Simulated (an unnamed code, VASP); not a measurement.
# HfO2: VASP beside the unnamed code, part 2 of 2

One calculation is typed for both programs; each brings its own data sets. How far apart do they land? The structure shown is the end of the unnamed-code relaxation below.

VASP 6.6.1 and the unnamed code.

So far: Set-up; the unnamed code: relaxation, PBEsol; VASP: single point, PBEsol, pair 1; Side by side.

## 6. VASP: single point, PBEsol, pair 2

Level of this step: PBEsol; plane waves and PAW (O, Hf_pv) (VASP).

The same cell, functional and mesh now go to VASP, with its own data sets.

Input file INCAR:

```
SYSTEM = HfO2
PREC = Accurate
ENCUT = 600
EDIFF = 1E-06
NELM = 120
ISMEAR = 0
SIGMA = 0.01
LREAL = .FALSE.
ALGO = Normal
GGA = PS
NBANDS = 17
LASPH = .TRUE.
LORBIT = 11
LWAVE = .FALSE.
LCHARG = .FALSE.
ISIF = 2
GGA_COMPAT = .FALSE.
EFERMI = MIDGAP
KPAR = 2
```

Input file POSCAR:

```
HfO2
1.0
   -0.0731011517      2.4995983905      2.4995983905
    2.4995983905     -0.0731011517      2.4995983905
    2.4995983905      2.4995983905     -0.0731011517
O Hf
2 1
Direct
    0.2524732967      0.2524732967      0.2524732967
    0.7475267033      0.7475267033      0.7475267033
    0.0000000000      0.0000000000      0.0000000000
```

Input file KPOINTS:

```
Automatic mesh
0
Gamma
8 8 8
0 0 0
```

The projector-augmented-wave data sets are O and Hf_pv (PBE family, release 64).

Run with:

```console
mpirun -np 2 vasp_std
```

Numbers of over 12 decimals in the logs are rounded to 6 here.

What it wrote:

```text
[banner, memory and clock lines left out]
running    2 mpi-ranks, on    1 nodes
[...]
[... a notice as in an earlier step ...]

 LDA part: xc-table for (Slater+PW92), standard interpolation
 POSCAR, INCAR and KPOINTS ok, starting setup
[...]
entering main loop
       N       E                     dE             d eps       ncg     rms          rms(c)
DAV:   1     0.983568213880E+02    0.98357E+02   -0.13747E+04  2210   0.143E+03
DAV:   2    -0.327849314344E+02   -0.13114E+03   -0.12815E+03  2928   0.311E+02
DAV:   3    -0.368272813192E+02   -0.40423E+01   -0.40318E+01  2595   0.491E+01
DAV:   4    -0.368500321247E+02   -0.22751E-01   -0.22747E-01  2876   0.408E+00
[...]
DAV:  11    -0.316016217047E+02    0.11404E-04   -0.15498E-04  2634   0.103E-01    0.159E-01
DAV:  12    -0.316016260868E+02   -0.43821E-05   -0.24788E-05  2471   0.363E-02    0.304E-02
DAV:  13    -0.316016265118E+02   -0.42502E-06   -0.70390E-07  1995   0.730E-03
   1 F= -.31601627E+02 E0= -.31601627E+02  d E =0.000000E+00
```

OUTCAR, selected parts (step 6):

```text
  Total       -1.5856155     -1.5856155     -1.5856155      0.3872596      0.3872596      0.3872596
  in kB      -77.9161521    -77.9161521    -77.9161521     19.0296960     19.0296960     19.0296960
  external PRESSURE =     -77.9161521 kB  Pullay stress =       0.0000000 kB

 POSITION                                       TOTAL-FORCE (eV/Angst)
 -----------------------------------------------------------------------------------
      1.24371      1.24371      1.24371        -0.014528     -0.014528     -0.014528
      3.68239      3.68239      3.68239         0.014528      0.014528      0.014528
      0.00000      0.00000      0.00000        -0.000000      0.000000      0.000000
 -----------------------------------------------------------------------------------
    total drift:                               -0.000000     -0.000000     -0.000000

  FREE ENERGIE OF THE ION-ELECTRON SYSTEM (eV)
  ---------------------------------------------------
  free  energy   TOTEN  =       -31.6016265118 eV

  energy  without entropy=      -31.6016265118  energy(sigma->0) =      -31.60162651

[... 3 further parts left out ...]
[key lines of the parts left out:]
E-fermi :   5.9571
```

The run ends at a pressure of -7.79 GPa, with forces up to 0.025 eV/Å.

## 7. Differences

What differs besides the data sets and the points named for the pairs above, as far as they apply: the data sets hold 38 valence electrons in the unnamed code (on its PAW soft_1 files) and 22 in VASP. Total energies have different zeros and are not compared.

The two programs side by side:

```csv
quantity,unnamed code,VASP,difference
pressure (GPa),-3.91,-7.79,+3.88
gap on the k mesh (eV),3.664,3.684,-0.020
```

The largest component of a force difference here is 15 meV/Å. A gap on the mesh is an upper bound, since the band edges may lie between its points; neither run holds spin-orbit coupling, which can move the band edges of a compound of Hf.

## 8. The unnamed code: relaxation, PBEsol

This run makes the geometry at which the two programs are then compared. The cell compared in this pair holds 32.87 Å³, against 32.60 Å³ for the pair before.

The structure compared here is the end of the unnamed-code relaxation.

Input file input.yaml:

```yaml
crystal:
  lattice:
    - [-0.0899161814, 2.5080059054, 2.5080059054]
    - [2.5080059054, -0.0899161814, 2.5080059054]
    - [2.5080059054, 2.5080059054, -0.0899161814]
  atoms:
    - { symbol: O, position: [0.2524732967, 0.2524732967, 0.2524732967] }
    - { symbol: O, position: [0.7475267033, 0.7475267033, 0.7475267033] }
    - { symbol: Hf, position: [0.0, 0.0, 0.0] }
  conventional_axes: [[-1, 1, 0], [0, -1, 1], [1, 1, 1]]
kpoints:
  mp_grid: { grid: [8, 8, 8] }
hamiltonian:
  xc: pbesol
  pseudopotentials: { kind: paw, paw: { folder: soft_1 }, xc_functional: pbe }
scf:
  occupations: { method: fixed }
output:
  forces: true
  stress: true
  eigenvalues: true
relax:
  adjacent_minimum: "off"
  f_tol: 0.001
  max_steps: 60
  cell: { stress_tol: 0.01, fix: [a, b, gamma] }
```

Run with:

```console
dft run input.yaml --threads 4 --pin off --max-ram 10240MiB --backend cpu --events-out ev --progress --plain --runs-dir out
```

What it wrote:

```text
[...]
Crystal: 3 atoms, lattice volume = 33.247 Å³
Basis set: ecut = 420 eV, 657 PW (Γ), exchange–correlation on 48×48×48 points (8 copies of the dense FFT grid, shifted against one another)
Bands: 23, of which v1, the nominal top of the filled ones, is band 19 counted from 1 (18 counted from 0)
Symmetry: 12 space group operations
[...]
k-points: 65 of 512
[...]
--- Relaxed structure (5 steps of the walk, 5 accepted, 2 SCFs on fresh bases) ---
[...]
cell:  # Å, volume = 32.8689 Å³
    - [-0.108602, 2.489320, 2.489320]
    - [2.489320, -0.108602, 2.489320]
    - [2.489320, 2.489320, -0.108602]
  atoms:
    - { symbol: O, position: [0.253802, 0.253802, 0.253802] }
    - { symbol: O, position: [0.746198, 0.746198, 0.746198] }
    - { symbol: Hf, position: [2.7418742601466716e-19, 0, 0] }
[key lines of the parts left out:]
SCF converged after 5 iterations
Free energy (F): -16725.797845 eV
Fermi energy:    14.490580 eV
P = ⅓ Tr σ = -5.7109 GPa (-57.109 kbar)
```

The job ended after 3.5 s (4 threads of Intel Xeon Platinum 8559C (Emerald Rapids), shared host; peak memory 0.43 GiB).

## 9. VASP: single point, PBEsol, pair 3

The same cell, functional and mesh now go to VASP, with its own data sets.

INCAR is that of step 6.

Input file POSCAR:

```
HfO2
1.0
   -0.1086017063      2.4893203805      2.4893203805
    2.4893203805     -0.1086017063      2.4893203805
    2.4893203805      2.4893203805     -0.1086017063
O Hf
2 1
Direct
    0.2538023227      0.2538023227      0.2538023227
    0.7461976773      0.7461976773      0.7461976773
    0.0000000000      0.0000000000      0.0000000000
```

KPOINTS is that of step 6.

Run with:

```console
mpirun -np 2 vasp_std
```

What it wrote:

```text
[... set-up lines as in an earlier step ...]
 entering main loop
       N       E                     dE             d eps       ncg     rms          rms(c)
DAV:   1     0.995699318243E+02    0.99570E+02   -0.13863E+04  2210   0.143E+03
DAV:   2    -0.328749192362E+02   -0.13244E+03   -0.12935E+03  2945   0.315E+02
DAV:   3    -0.367981042803E+02   -0.39232E+01   -0.39140E+01  2571   0.491E+01
DAV:   4    -0.368204667398E+02   -0.22362E-01   -0.22357E-01  2946   0.410E+00
[...]
DAV:  11    -0.315670602472E+02    0.10018E-04   -0.15993E-04  2608   0.106E-01    0.154E-01
DAV:  12    -0.315670648923E+02   -0.46451E-05   -0.24960E-05  2485   0.364E-02    0.322E-02
DAV:  13    -0.315670653346E+02   -0.44227E-06   -0.66996E-07  2003   0.715E-03
   1 F= -.31567065E+02 E0= -.31567065E+02  d E =0.000000E+00
```

Parts of OUTCAR (step 9):

```text
  Total       -1.9500908     -1.9500908     -1.9500908      0.5697932      0.5697932      0.5697932
  in kB      -95.0562624    -95.0562624    -95.0562624     27.7743006     27.7743006     27.7743006
  external PRESSURE =     -95.0562624 kB  Pullay stress =       0.0000000 kB

 POSITION                                       TOTAL-FORCE (eV/Angst)
 -----------------------------------------------------------------------------------
      1.23603      1.23603      1.23603        -0.020908     -0.020908     -0.020908
      3.63401      3.63401      3.63401         0.020908      0.020908      0.020908
      0.00000      0.00000      0.00000         0.000000      0.000000      0.000000
 -----------------------------------------------------------------------------------
    total drift:                                0.000000      0.000000     -0.000000

  FREE ENERGIE OF THE ION-ELECTRON SYSTEM (eV)
  ---------------------------------------------------
  free  energy   TOTEN  =       -31.5670653346 eV

  energy  without entropy=      -31.5670653346  energy(sigma->0) =      -31.56706533

[... 1 part as in an earlier step ...]

[... 2 further parts left out ...]
[key lines of the parts left out:]
E-fermi :   5.8770
```

The run ends at a pressure of -9.51 GPa, with forces up to 0.036 eV/Å.

## 10. Comparison

What differs besides the data sets and the points named for the pairs above, as far as they apply: the data sets hold 38 valence electrons in the unnamed code (on its PAW soft_1 files) and 22 in VASP. Total energies have different zeros and are not compared.

Both answers:

```csv
quantity,unnamed code,VASP,difference
pressure (GPa),-5.71,-9.51,+3.79
gap on the k mesh (eV),3.663,3.680,-0.017
```

The largest component of a force difference here is 21 meV/Å. A gap on the mesh is an upper bound, since the band edges may lie between its points; neither run holds spin-orbit coupling, which can move the band edges of a compound of Hf.

## 11. What came out

| Property | Result |
| --- | --- |
| difference in pressure (single point, PBEsol, pair 1) | 3.4 GPa |
| difference in pressure (single point, PBEsol, pair 2) | 3.9 GPa |
| r.m.s. force difference (single point, PBEsol, pair 2) | 12 meV/Å |
| r.m.s. force difference (single point, PBEsol, pair 3) | 17 meV/Å |
| difference in pressure (single point, PBEsol, pair 3) | 3.8 GPa |

What this shows: The difference in pressure is 3.9 GPa (single point, PBEsol, pair 2), beyond the 1 GPa picked in this series as the mark of a large difference. The data sets hold unlike numbers of valence electrons (38 in the unnamed code and 22 in VASP), so part of the differences may come from the potentials. What causes the difference of the single point, PBEsol, pair 1 pair stays open here. What causes the difference of the single point, PBEsol, pair 2 pair stays open here. By the marks of this series, far apart in the single point, PBEsol, pair 3 pair: the r.m.s. force difference, 17 meV/Å and the difference in pressure, 3.8 GPa. What causes the difference of the single point, PBEsol, pair 3 pair stays open here. 12 further pairs of this series are not shown here. How closely two codes agree says nothing of how well the functional describes the real material.

[Lines on the potential files, build, host, timing and source positions are cut from VASP's logs without a mark.]

[Logs are printed without paths, hosts, clocks, repeated set-up lines and the standing remarks that a program may print on its own settings, such as how far it seeks lower states.]

[Hosts, paths, dates, database ids (printed as entryN), source tags and the programs' standing remarks are cut or masked in the printed files.]

[VASP runs that did not converge can be left out without a line of their own.]
